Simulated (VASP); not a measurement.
# GeRh: pressure against volume, fitted and tested on a withheld row

System: GeRh, 4 Ge and 4 Rh in the cell, space group P2_13. From the study “A VASP study of GeRh (r2SCAN + rVV10): structure first, properties next”.

Method: r2SCAN with rVV10; plane waves and PAW (Ge_d, Rh_pv) (VASP 6.6.1). Settings shared by all rows: PAW datasets (Ge_d, Rh_pv), PAW release PBE 64, 5×5×5 k-mesh, ENCUT 410 eV, ISMEAR 0, SIGMA 0.05 eV. Spin-orbit coupling is left out; it would split some degenerate bands. The k-sampling is coarse for a metal, so the Fermi level, pressures and the shape of the cell carry errors. Modes at Γ alone can't show that the crystal is stable at other wave vectors. No search among competing phases was made, and a listed structure need not be the one stable at ambient conditions. All values are for a static lattice at zero temperature.

Each row is one run; the cell is scaled evenly and the fractional positions agree within 0.0002.

The table, with one value held back:

```
volume (Å³/atom)  pressure (GPa)
          13.524           15.03
          13.812            9.27
            14.1            4.37
          14.388               ?
          14.675           -4.02
          14.963           -7.46
          15.251          -10.54
```

**Question.** Fit the rows given and predict the pressure at volume = 14.388 Å³/atom.

**Law.** The bulk modulus is B = −dP/d ln V, and it changes with volume, so the pressure is fitted as a parabola in u = ln(V/14.388). In symbols, P = c0 + c1 u + c2 u², with pressure in GPa.

**Fit.** Least squares on 6 rows gives c0 = -0.11097, c1 = -209.93 and c2 = 542.601.

```
volume (Å³/atom)          u  computed      fit  computed − fit
          13.524  -0.061929     15.03   14.971           0.059
          13.812  -0.040857      9.27    9.372          -0.102
            14.1   -0.02022      4.37    4.356           0.014
          14.675   0.019751     -4.02   -4.046           0.026
          14.963   0.039186     -7.46   -7.504           0.044
          15.251   0.058251    -10.54  -10.498          -0.042
```

At V = 14.388, where u = 0, the slope gives B = −dP/d ln V = 210 GPa. The fit crosses zero pressure at u = -5.3e-4, V = 14.38 Å³/atom.

The printed pressures lie about 0.76 GPa under −dE/dV of the same runs, a sign of an unconverged basis, so the zero of this fit need not be the minimum of the energy.

**Prediction.** At volume = 14.388 Å³/atom, u = 0, so the law predicts -0.111 GPa. The computed value is -0.08 GPa, 0.031 above the prediction. The row lies between fitted rows, so this is an interpolation. The miss is smaller than the rms residual of the fit, 0.055.

Wall times in the study that this comes from, which may hold more runs than are used here (VASP, SCF, r2SCAN+rVV10, GeRh, 8 atoms, k-mesh 5×5×5, cutoff 410 eV): 7 runs, 86 s to 2.5 min each, on 4 MPI ranks of Intel Xeon Platinum 8488C (Sapphire Rapids), shared host.

[Lines on the potential files, build, host, timing and source positions are cut from VASP's logs without a mark.]

[Logs are printed without paths, hosts, clocks, repeated set-up lines and the standing remarks that a program may print on its own settings, such as how far it seeks lower states.]

[Hosts, paths, dates, database ids (printed as entryN), source tags and the programs' standing remarks are cut or masked in the printed files.]

[A measured line is paired with the nearest computed mode of its activity, which favours agreement.]

[In band tables of VASP the shares of atoms and orbitals are scaled to a sum of 1 inside the atoms' spheres.]
